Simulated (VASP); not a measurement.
# CuPd (Pm-3m) in VASP: single point with PBEsol

Aim: the single point of CuPd with PBEsol.

Program: VASP 6.6.1. These are calculated values, not measurements. Logs are shortened: lines on timing, memory, paths and dates and some standing lists are left out, and cuts for length are marked.

**1. The cell of the first run**

It takes space group Pm-3m (No. 221, cubic). The conventional cell has a = 2.961 Å, b = 2.961 Å, c = 2.961 Å, α = 90.00°, β = 90.00°, γ = 90.00°. Cu (site symmetry m-3m) has 8 Pd at 2.56 Å and 6 Cu at 2.96 Å within 3.4 Å. Within 3.4 Å of Pd (site symmetry m-3m) lie 8 Cu at 2.56 Å and 6 Pd at 2.96 Å.

**2. Single point, PBEsol (12.99 Å³/atom)**

INCAR reads:

```
PREC = Accurate
ENCUT = 520
EDIFF = 1E-7
ISMEAR = 0
SIGMA = 0.05
LREAL = F
LASPH = T
NELM = 100
ALGO = Normal
ISIF = 2
LWAVE = F
LCHARG = F
GGA = PS
NBANDS = 18
```

KPOINTS reads:

```
Automatic mesh
0
Gamma
  12 12 12
```

POSCAR reads:

```
CuPd
1.0
    2.9614564899      0.0000000000      0.0000000000
    0.0000000000      2.9614564899      0.0000000000
    0.0000000000      0.0000000000      2.9614564899
Cu Pd
1 1
Direct
    0.0000000000      0.0000000000      0.0000000000
    0.5000000000      0.5000000000      0.5000000000
```

Potentials or basis: VASP PAW PBE potentials, release 64 (Cu, Pd).

Started as:

```bash
$ cat potpaw_PBE.64/Cu/POTCAR potpaw_PBE.64/Pd/POTCAR > POTCAR
$ mpirun -np 1 vasp_std > vasp.out
```

OUTCAR:

```text
PREC = Accurate
   ENCUT = 520
   EDIFF = 1E-7
   ISMEAR = 0
   LREAL = F
   LASPH = T
   NELM = 100
   ISIF = 2
   GGA = PS

 ion  position               nearest neighbor table
   1  0.000  0.000  0.000-   2 2.56   2 2.56   2 2.56   2 2.56   2 2.56   2 2.56   2 2.56   2 2.56

   2  0.500  0.500  0.500-   1 2.56   1 2.56   1 2.56   1 2.56   1 2.56   1 2.56   1 2.56   1 2.56

  LATTYP: Found a simple cubic cell.
 ALAT       =     2.9614564899

  Lattice vectors:

 A1 = (   2.9614564899,   0.0000000000,   0.0000000000)
 A2 = (   0.0000000000,   2.9614564899,   0.0000000000)
 A3 = (   0.0000000000,   0.0000000000,   2.9614564899)

Analysis of symmetry for initial positions (statically):
=====================================================================
 Subroutine PRICEL returns:
 Original cell was already a primitive cell.

 Routine SETGRP: Setting up the symmetry group for a
 simple cubic supercell.

 Subroutine GETGRP returns: Found 48 space group operations
 (whereof 48 operations were pure point group operations)
 out of a pool of 48 trial point group operations.

The static configuration has the point symmetry O_h .

Analysis of symmetry for dynamics (positions and initial velocities):
=====================================================================
 Subroutine PRICEL returns:
 Original cell was already a primitive cell.

 Routine SETGRP: Setting up the symmetry group for a
 simple cubic supercell.

 Subroutine GETGRP returns: Found 48 space group operations
 (whereof 48 operations were pure point group operations)
 out of a pool of 48 trial point group operations.

The dynamic configuration has the point symmetry O_h .

 Subroutine INISYM returns: Found 48 space group operations
 (whereof 48 operations are pure point group operations),
 and found     1 'primitive' translations

----------------------------------------------------------------------------------------

                                     Primitive cell

  volume of cell :      25.9726

  direct lattice vectors                    reciprocal lattice vectors
     2.961456490  0.000000000  0.000000000     0.337671684  0.000000000  0.000000000
     0.000000000  2.961456490  0.000000000     0.000000000  0.337671684  0.000000000
     0.000000000  0.000000000  2.961456490     0.000000000  0.000000000  0.337671684

  length of vectors
[... 79 lines left out ...]
   LASPH  =      T    aspherical Exc in radial PAW
   ENCUT  =  520.0 eV  38.22 Ry    6.18 a.u.   5.51  5.51  5.51*2*pi/ulx,y,z
   NELM   =    100;   NELMIN=  2; NELMDL= -5     # of ELM steps
   EDIFF  = 0.1E-06   stopping-criterion for ELM
   LREAL  =      F    real-space projection
   EDIFFG = 0.1E-05   stopping-criterion for IOM
   NSW    =      0    number of steps for IOM
   IBRION =     -1    ionic relax: 0-MD 1-quasi-New 2-CG
   NFREE  =      0    steps in history (QN), initial steepest desc. (CG)
   ISIF   =      2    stress and relaxation
   ISYM   =      2    0-nonsym 1-usesym 2-fastsym
   POTIM  = 0.5000    time-step for ionic-motion
   TEBEG  =    0.0;   TEEND  =   0.0 temperature during run
   PSTRESS=    0.0 pullay stress
   NELECT =      21.0000    total number of electrons
   NUPDOWN=      -1.0000    fix difference up-down
   EMIN   =  10.00;   EMAX   =-10.00  energy-range for DOS
   EFERMI =   0.00;   METHOD = LEGACY
   ISMEAR =     0;   SIGMA  =   0.05  broadening in eV -4-tet -1-fermi 0-gaus
   EFERMI_NEDOS =   21; number of points for ismear=-14 and -15
   IALGO  =     38    algorithm
   IMIX   =      4    mixing-type and parameters
     AMIX     =   0.40;   BMIX     =  1.00
     AMIX_MAG =   1.60;   BMIX_MAG =  1.00
  volume/ion in A,a.u.               =      12.99        87.64
  Fermi-wavevector in a.u.,A,eV,Ry     =   1.525138  2.882094 31.647790  2.326047
  Thomas-Fermi vector in A             =   2.633350
   LORBIT       =      0    0 simple, 1 ext, 2 COOP (PROOUT), +10 PAW based schemes
   GGA     = PS    functional components
   LHFCALC =     F    Hartree Fock is set to
   AEXX    =    0.0000 exact exchange contribution
   IVDW    =     0    specifies the selected vdW correction
   LEPSILON=     F    determine dielectric tensor
   LRPA    =     F    only Hartree local field effects (RPA)
 non-spin polarized calculation
 Gauss-broadening in eV      SIGMA  =   0.05
  energy-cutoff  :      520.00
  volume of cell :       25.97
 maximum number of plane-waves:       739
 NGX is ok and might be reduce to    24
   NGX = 11   NGY = 11   NGZ = 11

 number of electron      21.0000021 magnetization

 Free energy of the ion-electron system (eV)
  ---------------------------------------------------
  ext. energy  EPLUGINS =         0.00000000
  ---------------------------------------------------
  free energy    TOTEN  =       -10.49574067 eV

  energy without entropy =      -10.49399443  energy(sigma->0) =      -10.49486755

 E-fermi :   8.5288     XC(G=0): -13.2907

 val. band max:        8.5242875069   @ k =   0.5000   0.4167   0.0000
 cond. band min:       8.5548414207   @ k =   0.3333   0.3333   0.0000
 fundamental gap:      0.0305539138
 Fermi energy:         8.5287610303

 k-point     1 :       0.0000    0.0000    0.0000
  band No.  band energies     occupation
      1       0.5640      2.00000
      2       3.8723      2.00000
      3       3.8723      2.00000
      4       6.0487      2.00000
      5       6.0487      2.00000
      6       6.0487      2.00000
[... 481 lines left out ...]
      5       6.4032      2.00000
      6       6.9099      2.00000
[... 10 lines left out ...]
     17      26.2019      0.00000
     18      28.0684      0.00000

 [... further k-points ...]

------------------------ aborting loop because EDIFF is reached ----------------------------------------

  FORCE on cell =-STRESS in cart. coord.  units (eV):
  Direction    XX          YY          ZZ          XY          YZ          ZX
  --------------------------------------------------------------------------------------
  -------------------------------------------------------------------------------------
  Total        0.0348278      0.0348278      0.0348278      0.0000000      0.0000000     -0.0000000
  in kB        2.1484253      2.1484253      2.1484253      0.0000000      0.0000000     -0.0000000
  external PRESSURE =       2.1484253 kB  Pullay stress =       0.0000000 kB

 VOLUME and BASIS-vectors are now :
 -----------------------------------------------------------------------------
  energy-cutoff  :      520.00
  volume of cell :       25.97
      direct lattice vectors                 reciprocal lattice vectors
     2.961456490  0.000000000  0.000000000     0.337671684  0.000000000  0.000000000
     0.000000000  2.961456490  0.000000000     0.000000000  0.337671684  0.000000000
     0.000000000  0.000000000  2.961456490     0.000000000  0.000000000  0.337671684

 POSITION                                       TOTAL-FORCE (eV/Angst)
 -----------------------------------------------------------------------------------
      0.00000      0.00000      0.00000         0.000000      0.000000      0.000000
      1.48073      1.48073      1.48073         0.000000      0.000000      0.000000
 -----------------------------------------------------------------------------------
    total drift:                                0.000000      0.000000     -0.000000

  FREE ENERGIE OF THE ION-ELECTRON SYSTEM (eV)
  ---------------------------------------------------
  free  energy   TOTEN  =       -10.4957406687 eV

  energy  without entropy=      -10.4939944296  energy(sigma->0) =      -10.49486755
```

OSZICAR:

```text
N       E                     dE             d eps       ncg     rms          rms(c)
DAV:   1     0.116576073973E+03    0.11658E+03   -0.10383E+04  3278   0.168E+03
DAV:   2    -0.727701805677E+01   -0.12385E+03   -0.11569E+03  3070   0.282E+02
DAV:   3    -0.120125920324E+02   -0.47356E+01   -0.45685E+01  3474   0.643E+01
DAV:   4    -0.120926176967E+02   -0.80026E-01   -0.79964E-01  3928   0.686E+00
DAV:   5    -0.120950416407E+02   -0.24239E-02   -0.24238E-02  4054   0.124E+00    0.137E+01
DAV:   6    -0.130012555589E+02   -0.90621E+00   -0.25242E+01  3220   0.164E+02    0.103E+01
DAV:   7    -0.105338375392E+02    0.24674E+01   -0.53691E+00  3874   0.899E+01    0.248E+00
DAV:   8    -0.105051095484E+02    0.28728E-01   -0.31542E-01  4012   0.834E+00    0.176E+00
DAV:   9    -0.104974250615E+02    0.76845E-02   -0.72298E-03  3850   0.100E+00    0.377E-01
DAV:  10    -0.104958967260E+02    0.15283E-02   -0.86148E-03  3378   0.404E+00    0.113E-01
DAV:  11    -0.104957934826E+02    0.10324E-03   -0.45391E-04  4630   0.539E-01    0.603E-02
DAV:  12    -0.104957416300E+02    0.51853E-04   -0.10731E-04  3650   0.447E-01    0.118E-02
DAV:  13    -0.104957406478E+02    0.98214E-06   -0.16981E-05  4660   0.984E-02    0.252E-03
DAV:  14    -0.104957406687E+02   -0.20882E-07   -0.38559E-07  3024   0.205E-02
   1 F= -.10495741E+02 E0= -.10494868E+02  d E =-.174624E-02
```

Run time: 17 s. Hardware: 1 thread of Intel Xeon Platinum 8488C (Sapphire Rapids), shared host; peak memory 0.17 GiB.

What came out:

| Property | Result |
| --- | --- |
| Free energy | -10.4957 eV |
| Pressure | 0.2 GPa |
| Band gap on the k mesh | zero (an odd number of electrons rules out a gap without spin polarisation) |

Levels at points of the mesh, in eV from the Fermi level:
```csv
k point,band 6,band 7,band 8,band 9,band 10,band 11,band 12,band 13,band 14,band 15
"(0.00, 0.00, 0.00)",-2.48,-1.10,-1.10,-0.08,-0.08,-0.08,9.06,9.06,9.06,16.28
"(0.50, 0.00, 0.00)",-2.16,-2.00,-2.00,-1.63,-0.99,-0.59,1.20,14.76,16.22,16.22
"(0.50, 0.50, 0.00)",-1.26,-1.01,-0.19,0.07,0.07,0.81,0.81,7.03,7.09,15.74
"(0.50, 0.50, 0.50)",-2.70,-1.24,-1.24,-0.13,-0.13,6.56,8.05,8.05,8.05,9.54
```

Caveat: the PAW data sets were made with another functional, which shifts forces and pressure a little.

The gap in the log of VASP goes by the Fermi energy; the results here count the filled bands.